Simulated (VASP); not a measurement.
# CuI (Marshite) (F-43m) in VASP: notebook

The runs below take CuI (Marshite) through single point, with PBE+U.

Program: VASP 6.6.1. These are calculated values, not measurements. Logs are shortened: lines on timing, memory, paths and dates and some standing lists are left out, and cuts for length are marked.

**1. The crystal as given**

Symmetry: F-43m, No. 216, cubic system. Conventional cell: a = 6.063 Å, b = 6.063 Å, c = 6.063 Å, α = 90.00°, β = 90.00°, γ = 90.00°. Cu (site symmetry -43m) is surrounded by 4 I at 2.63 Å. Around I (site symmetry -43m) lie 4 Cu at 2.63 Å.

**2. Single point, PBE+U, collinear spin, typed start**

Contents of INCAR:

```
  ALGO = Normal
  EDIFF = 1E-6
  ENCUT = 520
  GGA = PE
  ISIF = 2
  ISMEAR = -1
  ISPIN = 2
  LASPH = T
  LCHARG = F
  LDAU = T
  LDAUJ = 0 0
  LDAUL = 2 -1
  LDAUPRINT = 1
  LDAUTYPE = 2
  LDAUU = 3 0
  LMAXMIX = 4
  LORBIT = 11
  LREAL = F
  LWAVE = F
  MAGMOM = 0.429 0
  NBANDS = 20
  NELM = 150
  NUPDOWN = 0.429
  PREC = Accurate
  SIGMA = 0.05
```

Contents of KPOINTS:

```
k-points
0
Gamma
  6 6 6
```

Contents of POSCAR:

```
CuI
1.0
    0.0000000000      3.0315000000      3.0315000000
    3.0315000000      0.0000000000      3.0315000000
    3.0315000000      3.0315000000      0.0000000000
Cu I
1 1
Direct
    0.2500000000      0.2500000000      0.2500000000
    0.0000000000      0.0000000000      0.0000000000
```

Potentials or basis: VASP PAW PBE potentials, release 64 (Cu, I).

On the command line:

```bash
$ cat potpaw_PBE.64/Cu/POTCAR potpaw_PBE.64/I/POTCAR > POTCAR
$ mpirun -np 1 vasp_std > vasp.out
```

OUTCAR:

```text
EDIFF = 1E-6
   ENCUT = 520
   GGA = PE
   ISIF = 2
   ISMEAR = -1
   ISPIN = 2
   LASPH = T
   LORBIT = 11
   LREAL = F
   NELM = 150
   NUPDOWN = 0.429
   PREC = Accurate

 ion  position               nearest neighbor table
   1  0.250  0.250  0.250-   2 2.63   2 2.63   2 2.63   2 2.63
   2  0.000  0.000  0.000-   1 2.63   1 2.63   1 2.63   1 2.63

  LATTYP: Found a face centered cubic cell.
 ALAT       =     6.0630000000

  Lattice vectors:

 A1 = (   0.0000000000,   3.0315000000,   3.0315000000)
 A2 = (   3.0315000000,   0.0000000000,   3.0315000000)
 A3 = (   3.0315000000,   3.0315000000,   0.0000000000)

Analysis of symmetry for initial positions (statically):
=====================================================================
 Subroutine PRICEL returns:
 Original cell was already a primitive cell.

 Routine SETGRP: Setting up the symmetry group for a
 face centered cubic supercell.

 Subroutine GETGRP returns: Found 24 space group operations
 (whereof 24 operations were pure point group operations)
 out of a pool of 48 trial point group operations.

The static configuration has the point symmetry T_d .

Analysis of symmetry for dynamics (positions and initial velocities):
=====================================================================
 Subroutine PRICEL returns:
 Original cell was already a primitive cell.

 Routine SETGRP: Setting up the symmetry group for a
 face centered cubic supercell.

 Subroutine GETGRP returns: Found 24 space group operations
 (whereof 24 operations were pure point group operations)
 out of a pool of 48 trial point group operations.

The dynamic configuration has the point symmetry T_d .

Analysis of structural, dynamic, and magnetic symmetry:
=====================================================================
 Subroutine PRICEL returns:
 Original cell was already a primitive cell.

 Routine SETGRP: Setting up the symmetry group for a
 face centered cubic supercell.

 Subroutine GETGRP returns: Found 24 space group operations
 (whereof 24 operations were pure point group operations)
 out of a pool of 48 trial point group operations.

The overall configuration has the point symmetry T_d .

 Subroutine INISYM returns: Found 24 space group operations
 (whereof 24 operations are pure point group operations),
 and found     1 'primitive' translations

----------------------------------------------------------------------------------------

                                     Primitive cell

  volume of cell :      55.7189

  direct lattice vectors                    reciprocal lattice vectors
     0.000000000  3.031500000  3.031500000    -0.164934851  0.164934851  0.164934851
     3.031500000  0.000000000  3.031500000     0.164934851 -0.164934851  0.164934851
     3.031500000  3.031500000  0.000000000     0.164934851  0.164934851 -0.164934851

  length of vectors
     4.287188414  4.287188414  4.287188414     0.285675541  0.285675541  0.285675541

  position of ions in fractional coordinates (direct lattice)
     0.250000000  0.250000000  0.250000000
     0.000000000  0.000000000  0.000000000

  ion indices of the primitive-cell ions
   primitive index   ion index
                 1           1
                 2           2

----------------------------------------------------------------------------------------

 KPOINTS: k-points

Automatic generation of k-mesh.
 Grid dimensions read from file:
 generate k-points for:    6    6    6

 Generating k-lattice:

  Cartesian coordinates                     Fractional coordinates (reciprocal lattice)
    -0.027489142  0.027489142  0.027489142     0.166666667  0.000000000  0.000000000
     0.027489142 -0.027489142  0.027489142     0.000000000  0.166666667  0.000000000
     0.027489142  0.027489142 -0.027489142     0.000000000  0.000000000  0.166666667

  Length of vectors
     0.047612590  0.047612590  0.047612590

  Shift w.r.t. Gamma in fractional coordinates (k-lattice)
     0.000000000  0.000000000  0.000000000

 Subroutine IBZKPT returns following result:
 ===========================================

 Found     16 irreducible k-points:

 Following reciprocal coordinates:
            Coordinates               Weight
  0.000000  0.000000  0.000000      1.000000
  0.166667  0.000000  0.000000      8.000000
  0.333333  0.000000  0.000000      8.000000
  0.500000  0.000000  0.000000      4.000000
  0.166667  0.166667  0.000000      6.000000
  0.333333  0.166667  0.000000     24.000000
[... 8 lines left out ...]
 -0.333333  0.333333  0.166667     24.000000
 -0.333333  0.500000  0.166667     12.000000
   k-points           NKPTS =     16   k-points in BZ     NKDIM =     16   number of bands    NBANDS=     20
   number of dos      NEDOS =    301   number of ions     NIONS =      2
   total plane-waves  NPLWV =  32768
   dimension x,y,z NGX =    32 NGY =   32 NGZ =   32
   dimension x,y,z NGXF=    64 NGYF=   64 NGZF=   64
   ions per type =               1   1
   NGX,Y,Z   is equivalent  to a cutoff of  12.41, 12.41, 12.41 a.u.
   NGXF,Y,Z  is equivalent  to a cutoff of  24.82, 24.82, 24.82 a.u.
 SYSTEM =  unknown system
   PREC   = accura    normal or accurate (medium, high low for compatibility)
   ISTART =      0    job   : 0-new  1-cont  2-samecut
   ICHARG =      2    charge: 1-file 2-atom 10-const
   ISPIN  =      2    spin polarized calculation?
   LNONCOLLINEAR =      F non collinear calculations
   LSORBIT =      F    spin-orbit coupling
   LASPH  =      T    aspherical Exc in radial PAW
   ENCUT  =  520.0 eV  38.22 Ry    6.18 a.u.   7.97  7.97  7.97*2*pi/ulx,y,z
   NELM   =    150;   NELMIN=  2; NELMDL= -5     # of ELM steps
   EDIFF  = 0.1E-05   stopping-criterion for ELM
   LREAL  =      F    real-space projection
   EDIFFG = 0.1E-04   stopping-criterion for IOM
   NSW    =      0    number of steps for IOM
   IBRION =     -1    ionic relax: 0-MD 1-quasi-New 2-CG
   NFREE  =      0    steps in history (QN), initial steepest desc. (CG)
   ISIF   =      2    stress and relaxation
   ISYM   =      2    0-nonsym 1-usesym 2-fastsym
   POTIM  = 0.5000    time-step for ionic-motion
   TEBEG  =    0.0;   TEEND  =   0.0 temperature during run
   PSTRESS=    0.0 pullay stress
   NELECT =      18.0000    total number of electrons
   NUPDOWN=       0.4290    fix difference up-down
   EMIN   =  10.00;   EMAX   =-10.00  energy-range for DOS
   EFERMI =   0.00;   METHOD = LEGACY
   ISMEAR =    -1;   SIGMA  =   0.05  broadening in eV -4-tet -1-fermi 0-gaus
   EFERMI_NEDOS =   21; number of points for ismear=-14 and -15
   IALGO  =     38    algorithm
   IMIX   =      4    mixing-type and parameters
     AMIX     =   0.40;   BMIX     =  1.00
     AMIX_MAG =   1.60;   BMIX_MAG =  1.00
  volume/ion in A,a.u.               =      27.86       188.00
  Fermi-wavevector in a.u.,A,eV,Ry     =   1.123306  2.122741 17.168055  1.261816
  Thomas-Fermi vector in A             =   2.259971
   LORBIT       =     11    0 simple, 1 ext, 2 COOP (PROOUT), +10 PAW based schemes
 LDA+U is selected, type is set to LDAUTYPE =  2
   angular momentum for each species LDAUL =     2   -1
   U (eV)           for each species LDAUU =   3.0  0.0
   J (eV)           for each species LDAUJ =   0.0  0.0
   GGA     = PE    functional components
   LHFCALC =     F    Hartree Fock is set to
   AEXX    =    0.0000 exact exchange contribution
   IVDW    =     0    specifies the selected vdW correction
   LEPSILON=     F    determine dielectric tensor
   LRPA    =     F    only Hartree local field effects (RPA)
 spin polarized calculation
  energy-cutoff  :      520.00
  volume of cell :       55.72
 maximum number of plane-waves:      1524
   NGX = 15   NGY = 15   NGZ = 15

atom =   1  type =  1  l = 2

 onsite density matrix

spin component  1

  0.9517 -0.0000  0.0000  0.0000  0.0000
 -0.0000  0.9517  0.0000 -0.0000 -0.0000
  0.0000  0.0000  0.9447  0.0000  0.0000
  0.0000 -0.0000  0.0000  0.9517 -0.0000
  0.0000 -0.0000  0.0000 -0.0000  0.9447

spin component  2

  0.9183  0.0000  0.0000 -0.0000  0.0000
  0.0000  0.9183  0.0000 -0.0000  0.0000
  0.0000  0.0000  0.9409  0.0000  0.0000
 -0.0000 -0.0000  0.0000  0.9183 -0.0000
  0.0000  0.0000  0.0000 -0.0000  0.9409

 occupancies and eigenvectors

  o =  0.9183  v =  0.0000  0.0000  0.0000  0.0000  0.0000  0.0000 -0.9797 -0.0000  0.2004 -0.0000      0.0000  0.0000  0.0000  0.0000  0.0000  0.0000  0.0000  0.0000  0.0000  0.0000
  o =  0.9183  v =  0.0000  0.0000  0.0000  0.0000  0.0000  0.0000  0.2004  0.0000  0.9797 -0.0000      0.0000  0.0000  0.0000  0.0000  0.0000  0.0000  0.0000  0.0000  0.0000  0.0000
  o =  0.9183  v =  0.0000  0.0000  0.0000  0.0000  0.0000  1.0000  0.0000  0.0000  0.0000  0.0000      0.0000  0.0000  0.0000  0.0000  0.0000  0.0000  0.0000  0.0000  0.0000  0.0000
  o =  0.9409  v =  0.0000  0.0000  0.0000  0.0000  0.0000  0.0000  0.0000 -0.9998  0.0000  0.0190      0.0000  0.0000  0.0000  0.0000  0.0000  0.0000  0.0000  0.0000  0.0000  0.0000
  o =  0.9409  v =  0.0000  0.0000  0.0000  0.0000  0.0000  0.0000 -0.0000  0.0190  0.0000  0.9998      0.0000  0.0000  0.0000  0.0000  0.0000  0.0000  0.0000  0.0000  0.0000  0.0000
  o =  0.9447  v =  0.0000  0.0000 -0.9908 -0.0000 -0.1355  0.0000  0.0000  0.0000  0.0000  0.0000      0.0000  0.0000  0.0000  0.0000  0.0000  0.0000  0.0000  0.0000  0.0000  0.0000
  o =  0.9447  v =  0.0000 -0.0000 -0.1355 -0.0000  0.9908  0.0000  0.0000  0.0000  0.0000  0.0000      0.0000  0.0000  0.0000  0.0000  0.0000  0.0000  0.0000  0.0000  0.0000  0.0000
  o =  0.9517  v =  0.0000 -0.7668 -0.0000  0.6419 -0.0000  0.0000  0.0000  0.0000  0.0000  0.0000      0.0000  0.0000  0.0000  0.0000  0.0000  0.0000  0.0000  0.0000  0.0000  0.0000
  o =  0.9517  v =  1.0000  0.0000  0.0000  0.0000  0.0000  0.0000  0.0000  0.0000  0.0000  0.0000      0.0000  0.0000  0.0000  0.0000  0.0000  0.0000  0.0000  0.0000  0.0000  0.0000
  o =  0.9517  v =  0.0000  0.6419 -0.0000  0.7668  0.0000  0.0000  0.0000  0.0000  0.0000  0.0000      0.0000  0.0000  0.0000  0.0000  0.0000  0.0000  0.0000  0.0000  0.0000  0.0000

 number of electron      18.0000014 magnetization       0.4290000

 Free energy of the ion-electron system (eV)
  ---------------------------------------------------
  ext. energy  EPLUGINS =         0.00000000
  ---------------------------------------------------
  free energy    TOTEN  =        -4.03107135 eV

  energy without entropy =       -4.01743786  energy(sigma->0) =       -4.02425461

 E-fermi :   3.3809     XC(G=0):  -8.9688

 val. band max:        7.1502333707   @ k =   0.5000   0.5000   0.0000
 cond. band min:       3.4151360258   @ k =   0.1667   0.1667   0.0000
 fundamental gap:     -3.7350973449
 Fermi energy:         7.1967976937

 spin component 1

 k-point     1 :       0.0000    0.0000    0.0000
  band No.  band energies     occupation
      1      -9.7091      1.00000
      2       0.1350      1.00000
      3       0.1350      1.00000
      4       0.1350      1.00000
      5       1.4694      1.00000
      6       1.4694      1.00000
[... 12 lines left out ...]
     19      15.1101      0.00000
     20      17.9554      0.00000
[... 323 lines left out ...]
 k-point    16 :      -0.3333    0.5000    0.1667
  band No.  band energies     occupation
      1      -8.9887      1.00000
      2      -0.9843      1.00000
      3      -0.1216      1.00000
      4       0.3184      1.00000
      5       1.4081      1.00000
      6       1.5073      1.00000
[... 12 lines left out ...]
     19      20.2589      0.00000
     20      20.3495      0.00000
 Fermi energy:         3.3809398549

 spin component 2

 k-point     1 :       0.0000    0.0000    0.0000
  band No.  band energies     occupation
      1      -9.5914      1.00000
      2       0.3258      1.00000
      3       0.3258      1.00000
      4       0.3258      1.00000
      5       1.5792      1.00000
      6       1.5792      1.00000
[... 12 lines left out ...]
     19      15.3031      0.00000
     20      18.2709      0.00000
[... 323 lines left out ...]
 k-point    16 :      -0.3333    0.5000    0.1667
  band No.  band energies     occupation
      1      -8.8749      1.00000
      2      -0.8552      1.00000
      3       0.0166      1.00000
      4       0.4694      1.00000
      5       1.5933      1.00000
      6       1.6755      1.00000
[... 12 lines left out ...]
     19      20.4074      0.00000
     20      20.4992      0.00000

------------------------ aborting loop because EDIFF is reached ----------------------------------------

  FORCE on cell =-STRESS in cart. coord.  units (eV):
  Direction    XX          YY          ZZ          XY          YZ          ZX
  --------------------------------------------------------------------------------------
  -------------------------------------------------------------------------------------
  Total        0.5484746      0.5484746      0.5484746     -0.0000000     -0.0000000      0.0000000
  in kB       15.7711869     15.7711869     15.7711869     -0.0000000     -0.0000000      0.0000000
  external PRESSURE =      15.7711869 kB  Pullay stress =       0.0000000 kB

 VOLUME and BASIS-vectors are now :
 -----------------------------------------------------------------------------
  energy-cutoff  :      520.00
  volume of cell :       55.72
      direct lattice vectors                 reciprocal lattice vectors
     0.000000000  3.031500000  3.031500000    -0.164934851  0.164934851  0.164934851
     3.031500000  0.000000000  3.031500000     0.164934851 -0.164934851  0.164934851
     3.031500000  3.031500000  0.000000000     0.164934851  0.164934851 -0.164934851

 POSITION                                       TOTAL-FORCE (eV/Angst)
 -----------------------------------------------------------------------------------
      1.51575      1.51575      1.51575         0.000000     -0.000000      0.000000
      0.00000      0.00000      0.00000        -0.000000      0.000000     -0.000000
 -----------------------------------------------------------------------------------
    total drift:                                0.000001      0.000001      0.000001

  FREE ENERGIE OF THE ION-ELECTRON SYSTEM (eV)
  ---------------------------------------------------
  free  energy   TOTEN  =        -4.0310713490 eV

  energy  without entropy=       -4.0174378627  energy(sigma->0) =       -4.02425461

 total charge

# of ion       s       p       d       tot
------------------------------------------
    1        0.356   0.254   9.360   9.970
    2        1.513   2.725   0.054   4.292
--------------------------------------------------
tot          1.869   2.979   9.414  14.262

 magnetization (x)

# of ion       s       p       d       tot
------------------------------------------
    1        0.042   0.012   0.108   0.161
    2        0.020   0.082   0.010   0.112
--------------------------------------------------
tot          0.062   0.094   0.118   0.273
```

Run time: 29 s. Hardware: 1 thread of AMD EPYC 7R13 (Zen 3), shared host; peak memory 0.18 GiB.

What came out:

| Item | Value |
| --- | --- |
| Free energy | -4.0311 eV |
| Pressure | 1.6 GPa |
| Net moment | 0.43 μB per cell |
| Site moments | Cu +0.16; I +0.11 μB |
| Valence electrons inside the program's atomic spheres | Cu 9.97; I 4.29 |

Eigenvalues of the final occupation matrices:
| site | spin | trace | eigenvalues |
| --- | --- | --- | --- |
| site 1 d | 1 | 4.74 | 0.94 0.94 0.95 0.95 0.95 |
| site 1 d | 2 | 4.64 | 0.92 0.92 0.92 0.94 0.94 |

Caveat: the total moment is fixed, so each spin has its own Fermi level. The state reached can hang on the start; a lower one may exist.

**3. Single point, PBE+U, collinear spin, typed start**

Contents of INCAR:

```
SYSTEM = CuI
  PREC = Accurate
  ENCUT = 520
  EDIFF = 1E-6
  ISMEAR = -1
  SIGMA = 0.05
  LREAL = .False.
  LASPH = .True.
  NELM = 150
  ALGO = Normal
  ISIF = 2
  LWAVE = .False.
  LCHARG = .False.
  ISPIN = 2
  MAGMOM = 1.5 0
  LORBIT = 11
  NUPDOWN = 1.5
  LMAXMIX = 4
  LDAU = .True.
  LDAUTYPE = 2
  LDAUL = 2 -1
  LDAUU = 3 0
  LDAUJ = 0 0
  LDAUPRINT = 1
  GGA = PE
  NBANDS = 20
```

Contents of KPOINTS:

```
Automatic mesh
0
Gamma
  6 6 6
  0 0 0
```

POSCAR is that of step 2.

Potentials or basis: VASP PAW PBE potentials, release 64 (Cu, I).

On the command line:

```bash
$ cat potpaw_PBE.64/Cu/POTCAR potpaw_PBE.64/I/POTCAR > POTCAR
$ mpirun -np 1 vasp_std > vasp.out
```

Wall time 30 s (1 thread of AMD EPYC 7R13 (Zen 3), shared host); peak memory 0.18 GiB.

It converged, with:

- Free energy: -1.7796 eV
- Pressure: 4.7 GPa
- Net moment: 1.50 μB per cell
- Site moments: Cu +0.54; I +0.40 μB
- Valence electrons inside the program's atomic spheres: Cu 9.93; I 4.24

Eigenvalues of the final occupation matrices:
| site | spin | trace | eigenvalues |
| --- | --- | --- | --- |
| site 1 d | 1 | 4.79 | 0.95 0.95 0.96 0.96 0.96 |
| site 1 d | 2 | 4.44 | 0.86 0.86 0.86 0.94 0.94 |

Caveat: the total moment is fixed, so each spin has its own Fermi level.
